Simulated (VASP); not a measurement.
# TeAs (I4mm) in VASP: notebook

One crystal, TeAs, is run at these levels: PBEsol; tasks: single point.

Everything below comes from runs of VASP 6.6.1. Logs are shortened: lines on timing, memory, paths and dates and some standing lists are left out, and cuts for length are marked.

**1. The cell of the first run**

Symmetry: I4mm, No. 107, tetragonal system. Conventional cell: a = 4.197 Å, b = 4.197 Å, c = 5.935 Å, α = 90.00°, β = 90.00°, γ = 90.00°. Around Te (site symmetry 4mm) lie 6 As at 2.78 to 3.16 Å. As (site symmetry 4mm) has 6 Te at 2.78 to 3.16 Å as nearest neighbours.

The cell comes from a database or a generator and needn't be the stable form of this composition.

**2. Single point, PBEsol**

INCAR reads:

```
SYSTEM = TeAs
  PREC = Accurate
  ENCUT = 520
  EDIFF = 1E-6
  ISMEAR = 0
  SIGMA = 0.15
  LREAL = .False.
  LASPH = .True.
  NELM = 80
  ALGO = Normal
  ISIF = 2
  LWAVE = .False.
  LCHARG = .False.
  GGA = PS
  NBANDS = 12
```

KPOINTS reads:

```
regular mesh
0
Gamma
  14 14 14
  0 0 0
```

POSCAR reads:

```
TeAs
1.0
    0.0000000000      2.9676670000      2.9676670000
    2.9676670000      0.0000000000      2.9676670000
    2.9676670000      2.9676670000      0.0000000000
Te As
1 1
Direct
    0.4684095284      0.4684095284      0.5315904716
    0.0000000000      0.0000000000      0.0000000000
```

Potentials or basis: VASP PAW PBE potentials, release 64 (Te, As).

On the command line:

```sh
cat potpaw_PBE.64/Te/POTCAR potpaw_PBE.64/As/POTCAR > POTCAR
mpirun -np 1 vasp_std > vasp.out
```

OUTCAR:

```text
SYSTEM = TeAs
   PREC = Accurate
   ENCUT = 520
   EDIFF = 1E-6
   ISMEAR = 0
   LREAL = .False.
   LASPH = .True.
   NELM = 80
   ISIF = 2
   GGA = PS

 ion  position               nearest neighbor table
   1  0.468  0.468  0.532-   2 2.78   2 2.97   2 2.97   2 2.97   2 2.97   2 3.16
   2  0.000  0.000  0.000-   1 2.78   1 2.97   1 2.97   1 2.97   1 2.97   1 3.16

  LATTYP: Found a face centered cubic cell.
 ALAT       =     5.9353340000

  Lattice vectors:

 A1 = (   0.0000000000,   2.9676670000,   2.9676670000)
 A2 = (   2.9676670000,   0.0000000000,   2.9676670000)
 A3 = (   2.9676670000,   2.9676670000,   0.0000000000)

Analysis of symmetry for initial positions (statically):
=====================================================================
 Subroutine PRICEL returns:
 Original cell was already a primitive cell.

 Routine SETGRP: Setting up the symmetry group for a
 face centered cubic supercell.

 Subroutine GETGRP returns: Found  8 space group operations
 (whereof  8 operations were pure point group operations)
 out of a pool of 48 trial point group operations.

The static configuration has the point symmetry C_4v.

Analysis of symmetry for dynamics (positions and initial velocities):
=====================================================================
 Subroutine PRICEL returns:
 Original cell was already a primitive cell.

 Routine SETGRP: Setting up the symmetry group for a
 face centered cubic supercell.

 Subroutine GETGRP returns: Found  8 space group operations
 (whereof  8 operations were pure point group operations)
 out of a pool of 48 trial point group operations.

The dynamic configuration has the point symmetry C_4v.

 Subroutine INISYM returns: Found  8 space group operations
 (whereof  8 operations are pure point group operations),
 and found     1 'primitive' translations

----------------------------------------------------------------------------------------

                                     Primitive cell

  volume of cell :      52.2728

  direct lattice vectors                    reciprocal lattice vectors
     0.000000000  2.967667000  2.967667000    -0.168482515  0.168482515  0.168482515
     2.967667000  0.000000000  2.967667000     0.168482515 -0.168482515  0.168482515
     2.967667000  2.967667000  0.000000000     0.168482515  0.168482515 -0.168482515

  length of vectors
     4.196914920  4.196914920  4.196914920     0.291820276  0.291820276  0.291820276

  position of ions in fractional coordinates (direct lattice)
     0.468409528  0.468409528  0.531590472
     0.000000000  0.000000000  0.000000000

  ion indices of the primitive-cell ions
   primitive index   ion index
                 1           1
                 2           2

----------------------------------------------------------------------------------------

 KPOINTS: regular mesh

Automatic generation of k-mesh.
 Grid dimensions read from file:
 generate k-points for:   14   14   14

 Generating k-lattice:

  Cartesian coordinates                     Fractional coordinates (reciprocal lattice)
    -0.012034465  0.012034465  0.012034465     0.071428571  0.000000000  0.000000000
     0.012034465 -0.012034465  0.012034465     0.000000000  0.071428571  0.000000000
     0.012034465  0.012034465 -0.012034465     0.000000000  0.000000000  0.071428571

  Length of vectors
     0.020844305  0.020844305  0.020844305

  Shift w.r.t. Gamma in fractional coordinates (k-lattice)
     0.000000000  0.000000000  0.000000000

 Subroutine IBZKPT returns following result:
 ===========================================

 Found    244 irreducible k-points:

 Following reciprocal coordinates:
            Coordinates               Weight
  0.000000  0.000000  0.000000      1.000000
  0.071429  0.000000  0.000000      8.000000
  0.142857  0.000000  0.000000      8.000000
  0.214286  0.000000  0.000000      8.000000
  0.285714  0.000000  0.000000      8.000000
  0.357143  0.000000  0.000000      8.000000
[... 16 lines left out ...]
 -0.428571  0.071429  0.000000      8.000000
  0.000000 -0.428571  0.071429     16.000000
 [... further k-points ...]
   k-points           NKPTS =    244   k-points in BZ     NKDIM =    244   number of bands    NBANDS=     12
   number of dos      NEDOS =    301   number of ions     NIONS =      2
   total plane-waves  NPLWV =  32768
   dimension x,y,z NGX =    32 NGY =   32 NGZ =   32
   dimension x,y,z NGXF=    64 NGYF=   64 NGZF=   64
   ions per type =               1   1
   NGX,Y,Z   is equivalent  to a cutoff of  12.68, 12.68, 12.68 a.u.
   NGXF,Y,Z  is equivalent  to a cutoff of  25.35, 25.35, 25.35 a.u.
 SYSTEM =  TeAs
   PREC   = accura    normal or accurate (medium, high low for compatibility)
   ISTART =      0    job   : 0-new  1-cont  2-samecut
   ICHARG =      2    charge: 1-file 2-atom 10-const
   ISPIN  =      1    spin polarized calculation?
   LNONCOLLINEAR =      F non collinear calculations
   LSORBIT =      F    spin-orbit coupling
   LASPH  =      T    aspherical Exc in radial PAW
   ENCUT  =  520.0 eV  38.22 Ry    6.18 a.u.   7.80  7.80  7.80*2*pi/ulx,y,z
   NELM   =     80;   NELMIN=  2; NELMDL= -5     # of ELM steps
   EDIFF  = 0.1E-05   stopping-criterion for ELM
   LREAL  =      F    real-space projection
   EDIFFG = 0.1E-04   stopping-criterion for IOM
   NSW    =      0    number of steps for IOM
   IBRION =     -1    ionic relax: 0-MD 1-quasi-New 2-CG
   NFREE  =      0    steps in history (QN), initial steepest desc. (CG)
   ISIF   =      2    stress and relaxation
   ISYM   =      2    0-nonsym 1-usesym 2-fastsym
   POTIM  = 0.5000    time-step for ionic-motion
   TEBEG  =    0.0;   TEEND  =   0.0 temperature during run
   PSTRESS=    0.0 pullay stress
   NELECT =      11.0000    total number of electrons
   NUPDOWN=      -1.0000    fix difference up-down
   EMIN   =  10.00;   EMAX   =-10.00  energy-range for DOS
   EFERMI =   0.00;   METHOD = LEGACY
   ISMEAR =     0;   SIGMA  =   0.15  broadening in eV -4-tet -1-fermi 0-gaus
   EFERMI_NEDOS =   21; number of points for ismear=-14 and -15
   IALGO  =     38    algorithm
   IMIX   =      4    mixing-type and parameters
     AMIX     =   0.40;   BMIX     =  1.00
     AMIX_MAG =   1.60;   BMIX_MAG =  1.00
  volume/ion in A,a.u.               =      26.14       176.38
  Fermi-wavevector in a.u.,A,eV,Ry     =   0.973749  1.840120 12.900881  0.948188
  Thomas-Fermi vector in A             =   2.104154
   LORBIT       =      0    0 simple, 1 ext, 2 COOP (PROOUT), +10 PAW based schemes
   GGA     = PS    functional components
   LHFCALC =     F    Hartree Fock is set to
   AEXX    =    0.0000 exact exchange contribution
   IVDW    =     0    specifies the selected vdW correction
   LEPSILON=     F    determine dielectric tensor
   LRPA    =     F    only Hartree local field effects (RPA)
 non-spin polarized calculation
 Gauss-broadening in eV      SIGMA  =   0.15
  energy-cutoff  :      520.00
  volume of cell :       52.27
 maximum number of plane-waves:      1423
   NGX = 15   NGY = 15   NGZ = 15

 number of electron      11.0000000 magnetization

 Free energy of the ion-electron system (eV)
  ---------------------------------------------------
  ext. energy  EPLUGINS =         0.00000000
  ---------------------------------------------------
  free energy    TOTEN  =        -8.43378514 eV

  energy without entropy =       -8.42337397  energy(sigma->0) =       -8.42857955

 E-fermi :   6.3230     XC(G=0):  -9.9120

 val. band max:        6.2723424202   @ k =   0.0000  -0.4286   0.1429
 cond. band min:       6.3255386192   @ k =   0.0000  -0.1429   0.1429
 fundamental gap:      0.0531961990
 Fermi energy:         6.3230188987

 k-point     1 :       0.0000    0.0000    0.0000
  band No.  band energies     occupation
      1      -7.9887      2.00000
      2      -0.7279      2.00000
      3       3.5471      2.00000
      4       3.7718      2.00000
      5       3.7718      2.00000
      6       8.3420      0.00000
      7       8.3420      0.00000
      8       8.6998      0.00000
      9      11.2330      0.00000
     10      11.3976      0.00000
     11      11.3976      0.00000
     12      13.2762      0.00000

 k-point     2 :       0.0714    0.0000    0.0000
  band No.  band energies     occupation
      1      -7.9334      2.00000
      2      -0.9190      2.00000
      3       3.5749      2.00000
      4       3.7809      2.00000
      5       3.8376      2.00000
      6       8.1487      0.00000
      7       8.1854      0.00000
      8       8.4836      0.00000
      9      11.2216      0.00000
     10      11.3890      0.00000
     11      11.4488      0.00000
     12      13.6367      0.00000

 k-point     3 :       0.1429    0.0000    0.0000
  band No.  band energies     occupation
      1      -7.7681      2.00000
      2      -1.4270      2.00000
      3       3.6224      2.00000
      4       3.8123      2.00000
      5       4.0175      2.00000
      6       7.6609      0.00000
      7       7.7777      0.00000
      8       7.9680      0.00000
      9      11.1523      0.00000
     10      11.6713      0.00000
     11      11.6917      0.00000
     12      14.5292      0.00000

 k-point     4 :       0.2143    0.0000    0.0000
  band No.  band energies     occupation
      1      -7.4952      2.00000
      2      -2.1263      2.00000
      3       3.6824      2.00000
      4       3.8770      2.00000
      5       4.2321      2.00000
      6       7.0463      0.00000
      7       7.2350      0.00000
      8       7.3674      0.00000
      9      11.3343      0.00000
     10      12.1794      0.00000
     11      12.1898      0.00000
     12      15.7245      0.00000

 k-point     5 :       0.2857    0.0000    0.0000
  band No.  band energies     occupation
      1      -7.1200      2.00000
      2      -2.9117      2.00000
      3       3.7690      2.00000
      4       3.9878      2.00000
      5       4.4275      2.00000
      6       6.4228      0.34704
      7       6.6577      0.00160
      8       6.8103      0.00000
      9      11.8288      0.00000
     10      12.8883      0.00000
     11      12.9127      0.00000
     12      16.8827      0.00000
[... 228 lines left out ...]
      1      -5.7967      2.00000
      2      -4.7825      2.00000
      3       3.4053      2.00000
      4       4.0059      2.00000
      5       4.5031      2.00000
      6       5.7499      2.00000
      7       5.9179      1.99987
      8       6.6834      0.00068
      9      13.6989      0.00000
     10      14.8781      0.00000
     11      15.7628      0.00000
     12      15.9278      0.00000

 k-point    22 :       0.0000    0.5000    0.0714
  band No.  band energies     occupation
      1      -5.8076      2.00000
      2      -4.7689      2.00000
      3       3.5111      2.00000
      4       4.0423      2.00000
      5       4.2307      2.00000
      6       5.8606      1.99999
      7       6.0642      1.98532
      8       6.5486      0.03346
      9      13.6558      0.00000
     10      14.9120      0.00000
     11      15.7881      0.00000
     12      15.9308      0.00000

 k-point    23 :      -0.4286    0.0714    0.0000
  band No.  band energies     occupation
      1      -5.9329      2.00000
      2      -4.6208      2.00000
      3       3.1808      2.00000
      4       4.3454      2.00000
      5       4.7454      2.00000
      6       5.3780      2.00000
      7       5.7485      2.00000
      8       6.9442      0.00000
      9      13.5557      0.00000
     10      14.7154      0.00000
     11      15.0885      0.00000
     12      16.2535      0.00000

 k-point    24 :       0.0000   -0.4286    0.0714
  band No.  band energies     occupation
      1      -5.9299      2.00000
      2      -4.6269      2.00000
      3       3.3535      2.00000
      4       4.1501      2.00000
      5       4.5250      2.00000
      6       5.6100      2.00000
      7       5.8604      1.99999
      8       6.8346      0.00000
      9      13.6177      0.00000
     10      14.7438      0.00000
     11      15.0257      0.00000
     12      16.2368      0.00000

 [... further k-points ...]
[... 5 lines left out ...]
  --------------------------------------------------------------------------------------
  -------------------------------------------------------------------------------------
  Total       -0.6873166     -0.6873166     -0.4768510      0.0000000     -0.0000000      0.0000000
  in kB      -21.0664760    -21.0664760    -14.6156371      0.0000000     -0.0000000      0.0000000
  external PRESSURE =     -18.9161964 kB  Pullay stress =       0.0000000 kB

 VOLUME and BASIS-vectors are now :
 -----------------------------------------------------------------------------
  energy-cutoff  :      520.00
  volume of cell :       52.27
      direct lattice vectors                 reciprocal lattice vectors
     0.000000000  2.967667000  2.967667000    -0.168482515  0.168482515  0.168482515
     2.967667000  0.000000000  2.967667000     0.168482515 -0.168482515  0.168482515
     2.967667000  2.967667000  0.000000000     0.168482515  0.168482515 -0.168482515

 POSITION                                       TOTAL-FORCE (eV/Angst)
 -----------------------------------------------------------------------------------
      2.96767      2.96767      2.78017         0.000000      0.000000      0.565007
      0.00000      0.00000      0.00000         0.000000      0.000000     -0.565007
 -----------------------------------------------------------------------------------
    total drift:                               -0.000000     -0.000000     -0.000067

  FREE ENERGIE OF THE ION-ELECTRON SYSTEM (eV)
  ---------------------------------------------------
  free  energy   TOTEN  =        -8.4337851389 eV

  energy  without entropy=       -8.4233739657  energy(sigma->0) =       -8.42857955
```

It took 37 s on 1 thread of Intel Xeon 6975P-C (Granite Rapids), shared host; peak memory 0.3 GiB.

What came out:

| Item | Value |
| --- | --- |
| Free energy | -8.4338 eV |
| Pressure | -1.9 GPa |
| Largest force | 0.565 eV/Å |
| Band gap on the k mesh | none (metal or under the smearing width) |

Forces in eV/Å, atoms in the order of the input:
```
Te   0.000  0.000  0.565
As   0.000  0.000 -0.565
```

Stress tensor (GPa, compression positive):
```
-2.11  0.00  0.00
 0.00 -2.11  0.00
 0.00  0.00 -1.46
```

Caveat: the PAW data sets were made with another functional, which shifts forces and pressure a little. The run has no spin-orbit coupling, so splittings on Te are missing.

(Part 1 of 2 ends here.)
